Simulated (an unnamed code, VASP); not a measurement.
# Si: VASP beside the unnamed code

File INCAR:

```
SYSTEM = Si
  PREC = Accurate
  ENCUT = 520
  EDIFF = 1E-7
  ISMEAR = 0
  SIGMA = 0.05
  LREAL = .False.
  LASPH = .True.
  NELM = 100
  ALGO = Normal
  ISIF = 2
  LWAVE = .False.
  LCHARG = .False.
  GGA = PE
  NBANDS = 16
```

Contents of KPOINTS:

```
regular mesh
0
Gamma
  12 12 6
  0 0 0
```

Contents of POSCAR:

```
Si
1.0
    3.8182503661      0.0000000000      0.0000000000
   -1.9091251831      3.3067018151      0.0000000000
    0.0000000000      0.0000000000      6.4746071459
Si
4
Direct
    0.3333333333      0.6666666667      0.0393645135
    0.6666666667      0.3333333333      0.5393645135
    0.3333333333      0.6666666667      0.4606354865
    0.6666666667      0.3333333333      0.9606354865
```

Input for the unnamed code:

```yaml
crystal:
  lattice:
    - [3.8182503661, 0.0, 0.0]
    - [-1.9091251831, 3.3067018151, 0.0]
    - [0.0, 0.0, 6.4746071459]
  atoms:
    - { symbol: Si, position: [0.3333333333, 0.6666666667, 0.0393645135] }
    - { symbol: Si, position: [0.6666666667, 0.3333333333, 0.5393645135] }
    - { symbol: Si, position: [0.3333333333, 0.6666666667, 0.4606354865] }
    - { symbol: Si, position: [0.6666666667, 0.3333333333, 0.9606354865] }
basis:
  ecutwfc: 420
kpoints:
  mp_grid: { grid: [12, 12, 6] }
hamiltonian:
  xc: pbe
  pseudopotentials: { kind: paw, paw: { folder: soft_1 } }
scf:
  occupations: { method: gaussian, width: 0.05 }
output:
  forces: true
  stress: true
  eigenvalues: true
```

Alike in both runs: task single point; functional PBE; k mesh 12 × 12 × 6; occupations gaussian, width 0.05 eV; no spin polarisation.

```csv
,VASP,unnamed code
version,VASP 6.6.1,unnamed code
potentials or method,"VASP PAW PBE potentials, release 64 (Si), cutoff 520 eV","scalar-relativistic, plane waves, PAW"
valence electrons in the cell,16,16
```

|  | VASP | unnamed code | unnamed code less VASP |
| --- | --- | --- | --- |
| gap on the k mesh at the Fermi level (eV) | none | none | - |
| pressure (GPa) | 3.2 | 3.3 | +0.08 |
| traceless stress, the component that is largest in VASP (GPa) | -10.81 | -10.85 | -0.037 |
| rms of the force components (eV/Å) | 1.244 | 1.245 | +0.0007 |

Atom by atom the forces differ by 0.001 eV/Å (rms over components). A gap of «none» marks a metal or a gap that the smearing closes. The functional is the same, so the differences come from potentials, cutoffs and numerics.

How long it took:

|  | VASP | unnamed code |
| --- | --- | --- |
| wall time | not given | 4 s |
| run on | 1 core | 2 threads |
| processor | Intel Xeon 8259CL | Arm Neoverse N1 |
| launch command | `mpirun -np 1 vasp_std > vasp.out` | `dft run input.yaml --threads 2 --pin off --max-ram 4096MiB --backend cpu --events-out ev --progress --plain --runs-dir out` |

Each run was timed once on a shared host, so it is rough. A run may also have computed things that aren't shown. The unnamed code was a development build. These times show the scale of the cost.
